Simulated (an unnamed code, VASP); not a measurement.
## SiRu: VASP beside the unnamed code

Wanted: the spread between two codes on one cell, functional and k mesh. The two relaxations start from unlike cells of this crystal (the structure described is the unnamed code's start), so only their ends are compared.

Method: plane waves, with VASP 6.6.1 beside it; BLYP, in the unnamed code.

### Step 1. The starting structure

The structure is cubic, space group Pm-3m (No. 221). Conventional cell: a = 2.916 Å, b = 2.916 Å, c = 2.916 Å, α = 90.00°, β = 90.00°, γ = 90.00°. Nearest to Si lie 8 Ru at 2.53 Å. Nearest to Ru lie 8 Si at 2.53 Å. Farther neighbours are not listed.

Structure file:

```
Si Ru
1.0
     2.91612    0.00000    0.00000
     0.00000    2.91612    0.00000
     0.00000    0.00000    2.91612
Si Ru
1 1
Direct
  0.50000 0.50000 0.50000
  0.00000 0.00000 0.00000
```

### Step 2. VASP: relaxation of cell and atoms, BLYP

The relaxed volume is the usual yardstick between codes: in a stiff, nearly cubic crystal its relative difference is about their pressure difference at one cell divided by the bulk modulus.

Lines of VASP's logs that name or quote its potential files are left out.

The input, INCAR:

```
SYSTEM = SiRu
PREC = Accurate
ENCUT = 500
EDIFF = 1E-07
NELM = 120
ISMEAR = 0
SIGMA = 0.1
LREAL = .FALSE.
ALGO = Normal
GGA = B5
ALDAX = 1
AGGAX = 1
AGGAC = 1
ALDAC = 0
NBANDS = 15
LASPH = .TRUE.
LORBIT = 11
LWAVE = .FALSE.
LCHARG = .FALSE.
ISIF = 3
IBRION = 2
NSW = 80
EDIFFG = -0.005
GGA_COMPAT = .FALSE.
NELMIN = 4
```

The input, POSCAR:

```
SiRu
1.0
    2.9874025734      0.0000000000      0.0000000000
    0.0000000000      2.9874025734      0.0000000000
    0.0000000000      0.0000000000      2.9874025734
Si Ru
1 1
Direct
    0.5000000000      0.5000000000      0.5000000000
    0.0000000000      0.0000000000      0.0000000000
```

The input, KPOINTS:

```
Automatic mesh
0
Gamma
12 12 12
0 0 0
```

The projector-augmented-wave data sets are Si and Ru_pv (PBE family, release 64).

The run is started by

```bash
$ mpirun -np 1 vasp_std
```

Numbers of over 12 decimals in the logs are rounded to 6 here.

What it wrote:

```text
[banner, memory and clock lines left out]
running    1 mpi-ranks, on    1 nodes
 distrk:  each k-point on    1 cores,    1 groups
 distr:  one band on    1 cores,    1 groups

 POSCAR found type information on POSCAR SiRu
 POSCAR found :  2 types and       2 ions
|                                                                             |
|               ----> ADVICE to this user running VASP <----                  |
|                                                                             |
|     You enforced a specific xc type in the INCAR file but a different       |
|     [... a line on the potential file left out ...]
|     I HOPE YOU KNOW WHAT YOU ARE DOING!                                     |
|                                                                             |

 LDA part: xc-table for (Slater(with rela. corr.)+VWN5), standard interpolation
 POSCAR, INCAR and KPOINTS ok, starting setup
 FFT: planning ... GRIDC
 FFT: planning ... GRID_SOFT
 FFT: planning ... GRID
 WAVECAR not read
 entering main loop
       N       E                     dE             d eps       ncg     rms          rms(c)
DAV:   1     0.123932845212E+03    0.12393E+03   -0.98675E+03  2520   0.114E+03
DAV:   2    -0.116288521761E+02   -0.13556E+03   -0.13082E+03  2863   0.317E+02
DAV:   3    -0.138390080512E+02   -0.22102E+01   -0.21997E+01  3080   0.418E+01
DAV:   4    -0.138552076843E+02   -0.16200E-01   -0.16193E-01  3108   0.365E+00
DAV:   5    -0.138555745785E+02   -0.36689E-03   -0.36686E-03  3427   0.397E-01    0.135E+01
DAV:   6    -0.134125216594E+02    0.44305E+00   -0.28671E+00  2758   0.182E+01    0.333E+00
DAV:   7    -0.132892302333E+02    0.12329E+00   -0.40070E-01  2695   0.691E+00    0.314E+00
DAV:   8    -0.132795061074E+02    0.97241E-02   -0.38004E-02  3024   0.165E+00    0.259E-01
DAV:   9    -0.132796528900E+02   -0.14678E-03   -0.85160E-04  3202   0.207E-01    0.148E-01
DAV:  10    -0.132797567207E+02   -0.10383E-03   -0.27881E-04  2919   0.164E-01    0.136E-02
DAV:  11    -0.132797517089E+02    0.50118E-05   -0.11795E-05  3150   0.395E-02    0.905E-03
DAV:  12    -0.132797514645E+02    0.24440E-06   -0.14003E-06  3087   0.101E-02    0.132E-03
DAV:  13    -0.132797514963E+02   -0.31840E-07   -0.47810E-08  2044   0.180E-03
   1 F= -.13279751E+02 E0= -.13279007E+02  d E =-.132798E+02
 curvature:   0.00 expect dE= 0.000E+00 dE for cont linesearch  0.000E+00
 trial: gam= 0.00000 g(F)=  0.000E+00 g(S)=  0.765E-05 ort = 0.000E+00 (trialstep = 0.100E+01)
 search vector abs. value=  0.765E-05
 bond charge predicted
       N       E                     dE             d eps       ncg     rms          rms(c)
DAV:   1    -0.132799476282E+02   -0.19616E-03   -0.27251E-03  2632   0.630E-01    0.124E-01
DAV:   2    -0.132798012389E+02    0.14639E-03   -0.10960E-03  2562   0.356E-01    0.533E-02
DAV:   3    -0.132797522563E+02    0.48983E-04   -0.10690E-04  2604   0.110E-01    0.101E-02
DAV:   4    -0.132797502250E+02    0.20313E-05   -0.95314E-06  2835   0.229E-02    0.360E-03
DAV:   5    -0.132797501309E+02    0.94150E-07   -0.16914E-07  2858   0.354E-03
   2 F= -.13279750E+02 E0= -.13279006E+02  d E =0.136545E-05
 trial-energy change:    0.000001  1 .order    0.000002   -0.000008    0.000011
 step:   0.4427(harm=  0.3996)  dis= 0.00000  next Energy=   -13.279753 (dE=-0.174E-05)
 bond charge predicted
       N       E                     dE             d eps       ncg     rms          rms(c)
DAV:   1    -0.132798140950E+02   -0.63870E-04   -0.83623E-04  2576   0.349E-01    0.689E-02
DAV:   2    -0.132797676431E+02    0.46452E-04   -0.33810E-04  2597   0.198E-01    0.298E-02
DAV:   3    -0.132797531481E+02    0.14495E-04   -0.33014E-05  2569   0.613E-02    0.561E-03
DAV:   4    -0.132797529587E+02    0.18939E-06   -0.29853E-06  2814   0.128E-02    0.204E-03
DAV:   5    -0.132797530538E+02   -0.95107E-07   -0.51970E-08  1912   0.200E-03
   3 F= -.13279753E+02 E0= -.13279009E+02  d E =-.155744E-05
 curvature:  -0.20 expect dE=-0.345E-08 dE for cont linesearch -0.345E-08
 trial: gam= 0.00000 g(F)=  0.592E-64 g(S)=  0.174E-07 ort =-0.364E-06 (trialstep = 0.889E+00)
 search vector abs. value=  0.175E-07
 reached required accuracy - stopping structural energy minimisation
```

Hardware: 1 MPI rank of Intel Xeon Platinum 8375C at 2.90GHz (Ice Lake), shared host.

Parts of OUTCAR (step 2):

```text
ion  position               nearest neighbor table
   1  0.500  0.500  0.500-   2 2.59   2 2.59   2 2.59   2 2.59   2 2.59   2 2.59   2 2.59   2 2.59

  LATTYP: Found a simple cubic cell.
 ALAT       =     2.9874025734

 Subroutine GETGRP returns: Found 48 space group operations
 (whereof 48 operations were pure point group operations)

The static configuration has the point symmetry O_h .

 Found     84 irreducible k-points:

   k-points           NKPTS =     84   k-points in BZ     NKDIM =     84   number of bands    NBANDS=     15

   dimension x,y,z NGX =    24 NGY =   24 NGZ =   24
   dimension x,y,z NGXF=    48 NGYF=   48 NGZF=   48

   ENCUT  =  500.0 eV  36.75 Ry    6.06 a.u.   5.45  5.45  5.45*2*pi/ulx,y,z

   NELECT =      18.0000    total number of electrons

 k-points in reciprocal lattice and weights: Automatic mesh
   0.00000000  0.00000000  0.00000000       0.001
   0.08333333  0.00000000  0.00000000       0.003
   0.16666667  0.00000000  0.00000000       0.003
   0.25000000  0.00000000  0.00000000       0.003
   0.33333333  0.00000000  0.00000000       0.003
   0.41666667  0.00000000  0.00000000       0.003
   0.50000000  0.00000000  0.00000000       0.002
   0.08333333  0.08333333  0.00000000       0.007
   0.16666667  0.08333333  0.00000000       0.014
[...]
0.50000000  0.50000000  0.41666667       0.003
   0.50000000  0.50000000  0.50000000       0.001

 average (electrostatic) potential at core
       1 -77.8349       2 -67.2526

 E-fermi :  12.7181

 k-point     1 :       0.0000    0.0000    0.0000
  band No.  band energies     occupation
    ...
      5       8.2120      2.00000
      6       8.2120      2.00000
      7      11.8703      2.00000
      8      11.8703      2.00000
      9      11.8703      2.00000
     10      15.1983      0.00000
     11      15.1983      0.00000
     12      15.1983      0.00000
     13      22.1439      0.00000
     14      22.1439      0.00000
    ...

 k-point     2 :       0.0833    0.0000    0.0000
  band No.  band energies     occupation
    ...
      5       8.2155      2.00000
      6       8.2609      2.00000
      7      11.6151      2.00000
      8      11.6151      2.00000
      9      11.8892      2.00000
     10      14.7231      0.00000
     11      15.5492      0.00000
     12      15.5492      0.00000
     13      21.8615      0.00000
     14      22.3969      0.00000
    ...

 k-point     3 :       0.1667    0.0000    0.0000
  band No.  band energies     occupation
    ...
      5       8.1288      2.00000
      6       8.3990      2.00000
      7      11.0713      2.00000
      8      11.0713      2.00000
      9      11.9413      2.00000
     10      13.8364      0.00000
     11      16.3852      0.00000
     12      16.3852      0.00000
     13      21.1485      0.00000
     14      22.5834      0.00000
    ...

  Total       -0.0004898     -0.0004898     -0.0004898      0.0000000      0.0000000      0.0000000
  in kB       -0.0294239     -0.0294239     -0.0294239      0.0000000      0.0000000      0.0000000
  external PRESSURE =      -0.0294239 kB  Pullay stress =       0.0000000 kB

  energy-cutoff  :      500.00
  volume of cell :       26.67
      direct lattice vectors                 reciprocal lattice vectors
     2.987730566  0.000000000  0.000000000     0.334702202 -0.000000000  0.000000000
     0.000000000  2.987730566 -0.000000000    -0.000000000  0.334702202 -0.000000000
    -0.000000000  0.000000000  2.987730566    -0.000000000  0.000000000  0.334702202

 POSITION                                       TOTAL-FORCE (eV/Angst)
 -----------------------------------------------------------------------------------
      1.49387      1.49387      1.49387         0.000000      0.000000      0.000000
      0.00000      0.00000      0.00000        -0.000000      0.000000     -0.000000
 -----------------------------------------------------------------------------------
    total drift:                                0.000000      0.000000      0.000000

  FREE ENERGIE OF THE ION-ELECTRON SYSTEM (eV)
  ---------------------------------------------------
  free  energy   TOTEN  =       -13.2797530538 eV

  energy  without entropy=      -13.2782651887  energy(sigma->0) =      -13.27900912

 reached required accuracy - stopping structural energy minimisation

 total charge
# of ion       s       p       d       tot
------------------------------------------
    1        0.752   0.804   0.000   1.556
    2        0.303   6.260   6.229  12.791
--------------------------------------------------
tot          1.055   7.064   6.229  14.347

[... 3 further parts left out ...]
```

The run keeps the 48 symmetry operations of its start, so it cannot find a distortion of lower symmetry.

### Step 3. The unnamed code: relaxation of cell and atoms, BLYP

The unnamed code runs on its default PAW (the set named soft_2) files.

Its own start cell and the same functional (in two slightly different forms), mesh and smearing now go to the unnamed code, which takes its cutoff from its data sets.

The input, input.yaml:

```yaml
crystal:
  lattice:
    - [2.91612407, 0.0, 0.0]
    - [0.0, 2.91612407, 0.0]
    - [0.0, 0.0, 2.91612407]
  atoms:
    - { symbol: Si, position: [0.5, 0.5, 0.5] }
    - { symbol: Ru, position: [0.0, 0.0, 0.0] }
kpoints:
  mp_grid: { grid: [12, 12, 12] }
hamiltonian:
  xc: blyp
scf:
  occupations: { method: gaussian, width: 0.1 }
output:
  forces: true
  stress: true
  eigenvalues: true
relax:
  adjacent_minimum: "off"
  f_tol: 0.005
  max_steps: 60
  cell: { stress_tol: 0.03 }
```

The run is started by

```bash
$ dft run input.yaml --threads 4 --pin off --max-ram 8192MiB --backend cpu --events-out ev --progress --plain --runs-dir out
```

What it wrote:

```text
Engine: dft, aarch64-unknown-linux-gnu
Pseudopotentials: kind: paw
Pseudopotential: Si, paw, valence charge 4, recommended cutoff 420 eV (normal), Si.paw
Pseudopotential: Ru, paw, valence charge 16, recommended cutoff 420 eV (normal), Ru.paw
Functional definition: BLYP
  parameter beta = 0.0042
  parameter a = 0.04918
  parameter b = 0.132
  parameter c = 0.2533
  parameter d = 0.349
  exchange = b88_x(beta = beta)
  correlation = lyp_c(a = a, b = b, c = c, d = d)
Crystal: 2 atoms, lattice volume = 24.798 Å³
Basis set: ecut = 420 eV, 461 PW (Γ), exchange–correlation on 40×40×40 points (8 copies of the dense FFT grid, shifted against one another)
Bands: 14, of which v1, the nominal top of the filled ones, is band 10 counted from 1 (9 counted from 0)
Symmetry: 48 space group operations
Space group: Pm-3m (ITA 221), of the structure as read, at distance tolerance 2.9e-5 Å
k-points: 84 of 1728
Non-local potential: Si, projectors of the file, l = 0: 2, l = 1: 2, l = 2: 2
Non-local potential: Ru, projectors of the file, l = 0: 3, l = 1: 2, l = 2: 2, l = 3: 1
PAW form: soft (Blöchl's): semilocal exchange-correlation on the pseudo side does not see the compensation charge
PAW frozen core: Si, regenerated for the run's functional, and the local potential with it (the file was generated under x = pbe(κ = 0.804, μ = 0.219515), c = pbe(β = 0.066725))
PAW frozen core: Ru, regenerated for the run's functional, and the local potential with it (the file was generated under x = pbe(κ = 0.804, μ = 0.219515), c = pbe(β = 0.066725))
PAW one-centre angular grid: Si, 110 points (default); XC on 64 Gauss nodes
PAW one-centre angular grid: Ru, 590 points (default); XC on 64 Gauss nodes
Initial density: superposition of atomic densities (neutral atoms: chi_scale 0, normalization atom), corrected by the library's trained network
Initial wavefunctions: pseudopotential atomic-orbital guess
Functional: x = b88, c = lyp
SCF iter   1: F=—  HF=-6532.445401 eV  |F-HF|=—  |Δ(HF+E_count)|=         —  Δρ=9.98e-3  dr2=2.22e-2  ethr=1.77e-3  ⟨swp⟩=5.1  Hψ=6548  notcnv=0
preconditioner: auto → none  [metal: Δε(μ)=0.070 eV  Ē_g=8.964 eV  σ=0.100 eV  W_gap=0.38  n_scr=6 (ndim 8)  ℏωp=25.8 eV  f_vac=0.000  D(μ)=0.31/eV (n_scr^D=0)  sad-step TF]
SCF iter   2: F=—  HF=-6532.441929 eV  |F-HF|=—  |Δ(HF+E_count)|=   3.47e-3  Δρ=5.69e-3  dr2=7.11e-3  ethr=1.11e-4  ⟨swp⟩=1.0  Hψ=1849  notcnv=0
SCF iter   3: F=—  HF=-6532.440561 eV  |F-HF|=—  |Δ(HF+E_count)|=   1.37e-3  Δρ=7.11e-4  dr2=1.19e-4  ethr=3.56e-5  ⟨swp⟩=2.5  Hψ=1938  notcnv=0
SCF iter   4: F=—  HF=-6532.440551 eV  |F-HF|=—  |Δ(HF+E_count)|=   9.52e-6  Δρ=8.82e-5  dr2=1.22e-6  ethr=5.94e-7  ⟨swp⟩=2.5  Hψ=1661  notcnv=0
SCF iter   5: F=—  HF=-6532.440579 eV  |F-HF|=—  |Δ(HF+E_count)|=   2.77e-5  Δρ=8.34e-6  dr2=1.06e-8  ethr=6.08e-9  ⟨swp⟩=2.0  Hψ=1988  notcnv=0
SCF iter   6: F=-6532.440579 eV  HF=-6532.440579 eV  |F-HF|=2.18e-11  |Δ(HF+E_count)|=   6.24e-9  Δρ=9.63e-7  dr2=9.53e-11  ethr=5.30e-11  ⟨swp⟩=1.9  Hψ=3690  notcnv=0
SCF 1 converged in 6 iterations: F = -6532.440579 eV  dr2 = 9.53e-11
  greatest PAW one-centre occupation: 0.999 electrons in one spin orbital (limit 2), on the Ru atom at site 1 (counted from 0), in its partial waves of l = 0
relax step   1: F+E_penalty+E_count = -6532.44057921 eV  Δ(F+E_penalty+E_count) = +0.000e0 eV  max|allowed force component| = 4.142e-30 eV/Å  Δτ_max = 0.0000 Å  P = +17.111 GPa  Ω = 24.798 Å³  (6 SCF iters, dr2 threshold 1.00e-7 eV, accepted)
[...]
relax step   5: F+E_penalty+E_count = -6532.52860268 eV  Δ(F+E_penalty+E_count) = -7.092e-4 eV  max|allowed force component| = 1.726e-31 eV/Å  Δτ_max = 0.0000 Å  P = +0.039 GPa  Ω = 26.559 Å³  stress off target by 3.95e-2 GPa  SCF on the basis re-selected at this cell (its energy is not comparable with the rows above)  (9 SCF iters)
[...]
relax step   6: F+E_penalty+E_count = -6532.52860187 eV  Δ(F+E_penalty+E_count) = +8.058e-7 eV  max|allowed force component| = 1.685e-31 eV/Å  Δτ_max = 0.0000 Å  P = +0.000 GPa  Ω = 26.564 Å³  energy of the carried Pulay correction = -1.421e-6 eV  (7 SCF iters, dr2 threshold 3.89e-9 eV, accepted)
[...]
relax step   7: F+E_penalty+E_count = -6532.52860187 eV  Δ(F+E_penalty+E_count) = +0.000e0 eV  max|allowed force component| = 5.752e-32 eV/Å  Δτ_max = 0.0000 Å  P = +0.000 GPa  Ω = 26.564 Å³  stress off target by 2.45e-4 GPa  SCF on the basis re-selected at this cell (its energy is not comparable with the rows above)  (10 SCF iters)
basis re-selected at this cell: Δ(F+E_penalty+E_count) = +0.000e0 eV, ΔP = +0.000 GPa vs the last step (what re-selecting the basis moved, of the pressure what is left beyond the Pulay correction that the steps carried, after the strain that the cell walked since its last selection, with what the two solves' SCF thresholds leave and, on support functions, any second-order correction that the steps lacked; it is no me [...]
SCF converged after 10 iterations
Free energy (F): -6532.528602 eV
Harris-Foulkes:  -6532.528602 eV  (|F-HF|=0.00e0)
Internal energy: -6532.527054 eV  (E = F + TS)
E sigma→0 (E₀):  -6532.527828 eV
Entropy (-TS):   -0.001548 eV (-0.774 meV/atom)
Fermi energy:    18.544436 eV
--- Per-component energies (eV) ---
  E_band       = -82.473083
  E_kinetic    = 560.691999
  E_local      = -1721.738904  (includes V_loc(G=0)·N_el)
  E_nonlocal   = 369.720609
  E_hartree    = 607.642253
  E_xc         = -242.886150
  E_vxc        = -282.201252  (∫ρ·V_xc dr)
  E_paw        = -3996.157519  (= ΣΔE_a)
  E_vpaw       = -224.229822  (= ΣTr[D̂ρ^β])
  E_aug_tail   = -0.000221  (compensation charges beyond the density's cutoff)
  E_ewald      = -2109.902645
  E_core_change = 0.103523  (= ΣΔE_core)
  E_smearing   = -0.001548  (= −TS)
  E_closure    = 0.000000  (closes the sum)
  Σ components = -6532.528602   (vs F -6532.528602, Δ=0.00e0)
--- Forces (eV/Å), atoms counted from 1 ---
  atom   1  Si    -0.00000000     0.00000000    -0.00000000
  atom   2  Ru    -0.00000000     0.00000000     0.00000000
  max |Σ_I F_I| component: 1.89e-31 eV/Å
--- Stress (GPa, compression-positive) ---
        0.000245       0.000000      -0.000000
        0.000000       0.000245       0.000000
       -0.000000       0.000000       0.000245
  P = ⅓ Tr σ = 0.0002 GPa (0.002 kbar)
--- Band table (eV; the first three rows and the last of 84) ---
  k-point 0: bands = [... 6 lower, 14.0110, 17.6899, 17.6899, 17.6899, 21.0325, 21.0325, 21.0325, 27.9214]
  k-point 1: bands = [... 6 lower, 14.0602, 17.4342, 17.4342, 17.7089, 20.5555, 21.3835, 21.3835, 27.6374]
  k-point 2: bands = [... 6 lower, 14.1994, 16.8890, 16.8890, 17.7615, 19.6662, 22.2200, 22.2200, 26.9211]
  k-point 83: bands = [... 6 lower, 12.0742, 14.9426, 19.2258, 19.2258, 21.5224, 21.5224, 21.5224, 24.4741]
--- Relaxed structure (5 steps of the walk, 5 accepted, 2 SCFs on fresh bases) ---
  F+E_penalty+E_count = -6532.52860187 eV   max|allowed force component| = 5.752e-32 eV/Å   (the final SCF, on the basis selected at the relaxed cell)
  cell:  # Å, volume = 26.5643 Å³
    - [2.983774, 0, 0]
    - [0, 2.983774, 0]
    - [0, 0, 2.983774]
  atoms:
    - { symbol: Si, position: [0.5, 0.5, 0.5] }
    - { symbol: Ru, position: [0, 0, 0] }
```

The job ended after 3.4 s (4 threads of Arm Neoverse V2, shared host; peak memory 0.33 GiB).

Reading the cycles: dr2 is the Hartree energy of the density residual (eV), the measure of convergence; HF is the Harris–Foulkes estimate of the energy, which meets the free energy F at convergence.

### Step 4. Side by side

Known differences besides the potentials themselves: the data sets hold 20 valence electrons in the unnamed code (on its default PAW (the set named soft_2) files) and 18 in VASP; the cutoff is 420 eV in the unnamed code and 500 eV in VASP; the unnamed code makes its cores anew for this functional, VASP keeps those of its PBE data sets; VASP's log shows a relativistic correction to its local exchange, the unnamed code's none; the unnamed code adds a Pulay correction to the stress that steers its cell, VASP none. Total energies have different zeros and are not compared.

The two programs side by side:

```
                                         quantity  unnamed  VASP  difference
                                      volume (Å³)   26.56  26.67     -0.40 %
edge a after relaxation, in the typed setting (Å)   2.984  2.988     -0.13 %
```

### Step 5. What came out

| Property | Result |
| --- | --- |
| difference in volume (relaxation of cell and atoms, BLYP) | -0.40 % |

What this shows: The difference in volume is -0.40 % (relaxation of cell and atoms, BLYP), within the 1.2 % picked in this series as the mark of a large difference, as far as the stopping tolerances let one tell. The data sets hold unlike numbers of valence electrons (20 in the unnamed code and 18 in VASP), so part of the differences may come from the potentials. Such differences can come from data sets, numerical settings and the points named under the comparisons, not from the functional's error against experiment.

[Lines on the potential files, build, host, timing and source positions are cut from VASP's logs without a mark.]

[Logs are printed without paths, hosts, clocks, repeated set-up lines and the standing remarks that a program may print on its own settings, such as how far it seeks lower states.]

[Hosts, paths, dates, database ids (printed as entryN), source tags and the programs' standing remarks are cut or masked in the printed files.]

[VASP runs that did not converge can be left out without a line of their own.]
